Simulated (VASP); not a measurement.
# BAsO4: NMR shieldings, part 3 of 3

Aim: NMR shielding tensors and field gradients of BAsO4. The cell has space group I-4. The start is a cell from a database of measured crystal structures.

VASP 6.6.1, plane waves and PAW; the level of theory is named at each step.

So far. Step 2 (Ground state): The cell has a gap of 5.02 eV on this mesh and a pressure of +4.1 GPa, which holds the misfit of the given cell and coordinates with this functional, and any error of cutoff, mesh and data sets. Spin-orbit coupling is left out, which can shift or reorder these edges. Forces of up to 2.1 eV/Å remain in these settings, so the given coordinates are far from this level's minimum.

The database entry behind the starting cell is an old determination (1934), so it need not match the best structure at ambient conditions.

## Step 3: Shielding tensors (continued)

Level of this step: chemical shifts by linear response (GIPAW), LDA; plane waves and PAW (As, O, B) (VASP).

OUTCAR, selected parts (step 3):

```text
The static configuration has the point symmetry S_4 .

 Found     36 irreducible k-points:

   ENCUT  =  560.0 eV  41.16 Ry    6.42 a.u.   8.94  8.94  8.94*2*pi/ulx,y,z

   NELECT =      32.0000    total number of electrons

  Total        1.1216013      1.1216013      1.7309497      0.0000000      0.0000000     -0.0000000
  in kB       26.6100438     26.6100438     41.0668621      0.0000001      0.0000000     -0.0000000
  external PRESSURE =      31.4289833 kB  Pullay stress =       0.0000000 kB

  energy-cutoff  :      560.00
  volume of cell :       67.53
      direct lattice vectors                 reciprocal lattice vectors
    -2.229000000  2.229000000  3.398000000     0.000000000  0.224315837  0.147145380
     2.229000000 -2.229000000  3.398000000     0.224315837  0.000000000  0.147145380
     2.229000000  2.229000000 -3.398000000     0.224315837  0.224315837  0.000000000

 POSITION                                       TOTAL-FORCE (eV/Angst)
 -----------------------------------------------------------------------------------
      0.00000      0.00000      0.00000        -0.000000     -0.000000     -0.000000
      3.29892      0.71328     -0.95144        -1.879066      0.173683     -0.664770
      1.51572      1.06992      4.34944        -0.173683     -1.879066      0.664770
     -1.06992      1.51572      2.44656         1.879066     -0.173683     -0.664770
      0.71328      1.15908      0.95144         0.173683      1.879066      0.664770
      0.00000      2.22900      1.69900        -0.000000     -0.000000     -0.000000
 -----------------------------------------------------------------------------------
    total drift:                               -0.000002     -0.000001     -0.000001

 Electric field gradients after diagonalization (V/A^2)
 (convention: |V_zz| > |V_xx| > |V_yy|)
----------------------------------------------------------------------
 ion       V_xx      V_yy      V_zz     asymmetry (V_yy - V_xx)/ V_zz
----------------------------------------------------------------------
   1      11.483    11.482   -22.964       0.000
   2    -103.524   -31.695   135.219       0.531
   3    -103.526   -31.693   135.219       0.531
   4    -103.524   -31.694   135.219       0.531
   5    -103.524   -31.695   135.219       0.531
   6      -1.175    -1.175     2.350       0.000
----------------------------------------------------------------------

  ORBITAL MAGNETIC SUSCEPTIBILITY, excluding core contribution
 -------------------------------------------------------------
  Approximate magnetic susceptibility, pGv (10^-6 cm^3/mole)
     1        -38.641198         -0.177841          0.000000
     2          0.177841        -38.641198         -0.000000
     3          0.000000         -0.000000        -38.307253
 -------------------------------------------------------------
  Approximate magnetic susceptibility, vGv (10^-6 cm^3/mole)
     1        -37.702548          0.003143          0.000000
     2         -0.003143        -37.702548          0.000000
     3          0.000000          0.000000        -37.618517

  CSA tensor (J. Mason, Solid State Nucl. Magn. Reson. 2, 285 (1993))
  for chemical shielding  (including the isotropic core contribution)

  BDIR labels direction of applied magnetic field (i.e. B0)
  For BDIR==1, B0 along x-axis, etc.
  Induced field listed along cartesian directions for each BDIR
 ------------------------------------------------------------------------------------------
                 EXCLUDING G=0 CONTRIBUTION              INCLUDING G=0 CONTRIBUTION
 ------------------------------------------------------------------------------------------
  ion  BDIR            X           Y           Z                X           Y           Z
          (   iso_shield        span        skew ) (   iso_shield        span        skew )
 ------------------------------------------------------------------------------------------
    1     1     958.0091    -93.0829      0.0000         967.6658    -93.0463      0.0000
          2      93.0829    958.0091     -0.0000          93.0463    967.6658     -0.0000
          3       0.0000      0.0000    979.1116           0.0000      0.0000    988.6995
          (     965.0433     21.1025      1.0000 ) (     974.6770     21.0337      1.0000 )

    2     1     144.6624    -27.9396     33.3687         154.3191    -27.9030     33.3687
          2     -19.9834    119.9701    -18.5322         -20.0200    129.6267    -18.5322
          3      23.6999    -19.8389    137.8195          23.6999    -19.8389    147.4074
          (     134.1507     79.3954      0.8081 ) (     143.7844     79.3726      0.8091 )

    3     1     119.9701     19.9834    -18.5322         129.6267     20.0200    -18.5322
          2      27.9396    144.6624    -33.3687          27.9030    154.3191    -33.3687
          3     -19.8389    -23.6999    137.8195         -19.8389    -23.6999    147.4074
          (     134.1507     79.3954      0.8081 ) (     143.7844     79.3726      0.8091 )

    4     1     144.6624    -27.9396    -33.3687         154.3191    -27.9030    -33.3687
          2     -19.9834    119.9701     18.5322         -20.0200    129.6267     18.5322
          3     -23.6999     19.8389    137.8195         -23.6999     19.8389    147.4074
          (     134.1507     79.3954      0.8081 ) (     143.7844     79.3726      0.8091 )

    5     1     119.9701     19.9834     18.5322         129.6267     20.0200     18.5322
          2      27.9396    144.6624     33.3687          27.9030    154.3191     33.3687
          3      19.8389     23.6999    137.8195          19.8389     23.6999    147.4074
          (     134.1507     79.3954      0.8081 ) (     143.7844     79.3726      0.8091 )

    6     1      80.1857      5.1328     -0.0000          89.8423      5.1695     -0.0000
          2      -5.1328     80.1857      0.0000          -5.1695     89.8423      0.0000
          3       0.0000     -0.0000     86.0123           0.0000      0.0000     95.6002
          (      82.1279      5.8267      1.0000 ) (      91.7616      5.7579      1.0000 )
 ------------------------------------------------------------------------------------------

[... 6 parts as in an earlier step ...]

[... 1 further part left out ...]
```

The atoms bear forces, and field gradients depend strongly on their positions.

Numbers from this step:

* free energy (TOTEN): -45.72 eV
* Fermi energy: 0.376 eV
* pressure: 3.143 GPa
* gap on the k-mesh: 5.008 eV
* least direct gap on the k-mesh: 5.453 eV

Valence and core; the G = 0 term is that of a spherical sample. NMR shielding, by row:

```
atom  isotropic shielding (ppm)  span (ppm)    skew  isotropic shielding without the G = 0 term (ppm)
 As1                      974.7       21.03       1                                               965
  O2                      143.8       79.37  0.8091                                             134.2
  O3                      143.8       79.37  0.8091                                             134.2
  O4                      143.8       79.37  0.8091                                             134.2
  O5                      143.8       79.37  0.8091                                             134.2
  B6                      91.76       5.758       1                                             82.13
```

Ordered as |Vzz| ≥ |Vxx| ≥ |Vyy|, the program's way. Electric field gradients, by row:

```
atom  Vxx (V/Å²)  Vyy (V/Å²)  Vzz (V/Å²)  asymmetry
 As1       11.48       11.48      -22.96          0
  O2      -103.5       -31.7       135.2      0.531
  O3      -103.5      -31.69       135.2      0.531
  O4      -103.5      -31.69       135.2      0.531
  O5      -103.5       -31.7       135.2      0.531
  B6      -1.175      -1.175        2.35          0
```

## Step 4: What came out

| Quantity | Value |
| --- | --- |
| As, isotropic shielding | 974.7 ppm |
| O, isotropic shielding | 143.8 ppm |
| B, isotropic shielding | 91.8 ppm |

What this shows: At LDA the isotropic shieldings are As 974.7 ppm; O 143.8 ppm; B 91.8 ppm. The widest tensor is that of O2, with a span (largest less smallest principal value) of 79.4 ppm. The largest field gradient is Vzz = 135 V/Å² at O2. Shifts were not obtained, since a shift is the shielding of a reference compound, computed alike, less these values. The G = 0 term is the part set by the sample's shape, taken here for a sphere. No finer mesh was run, so convergence in it isn't shown. VASP's guide advises NLSPLINE for shieldings, which this input doesn't set; the effect wasn't tested. The cell has space group I-4. The given cell is kept, although it stands at +3.1 GPa at LDA and ENCUT = 560 eV, which holds the mismatch of the given cell with this functional, any error of the entry itself and any basis-set error. The atoms weren't relaxed and carry forces of up to 2.0 eV/Å at LDA in the first shielding run, so the numbers belong to the given coordinates, and a relaxation would change them. So large a force or stress means that the given cell is far from the equilibrium of this level, whether by faulty coordinates, another magnetic state or phase, or the functional; the values can't be taken for those of the compound at rest.

What the underlying runs cost (VASP, LDA, BAsO4, 6 atoms, k-mesh 6×6×6), all on 2 MPI ranks of AMD EPYC 7R43 (Zen 3), shared host:

| run | cutoff | wall time |
| --- | --- | --- |
| SCF | 520 eV | 56 s |
| NMR shieldings and field gradients | 560 eV | 37 min |

[Lines on the potential files, build, host, timing and source positions are cut from VASP's logs without a mark.]

[Logs are printed without paths, hosts, clocks, repeated set-up lines and the standing remarks that a program may print on its own settings, such as how far it seeks lower states.]

[Hosts, paths, dates, database ids (printed as entryN), source tags and the programs' standing remarks are cut or masked in the printed files.]
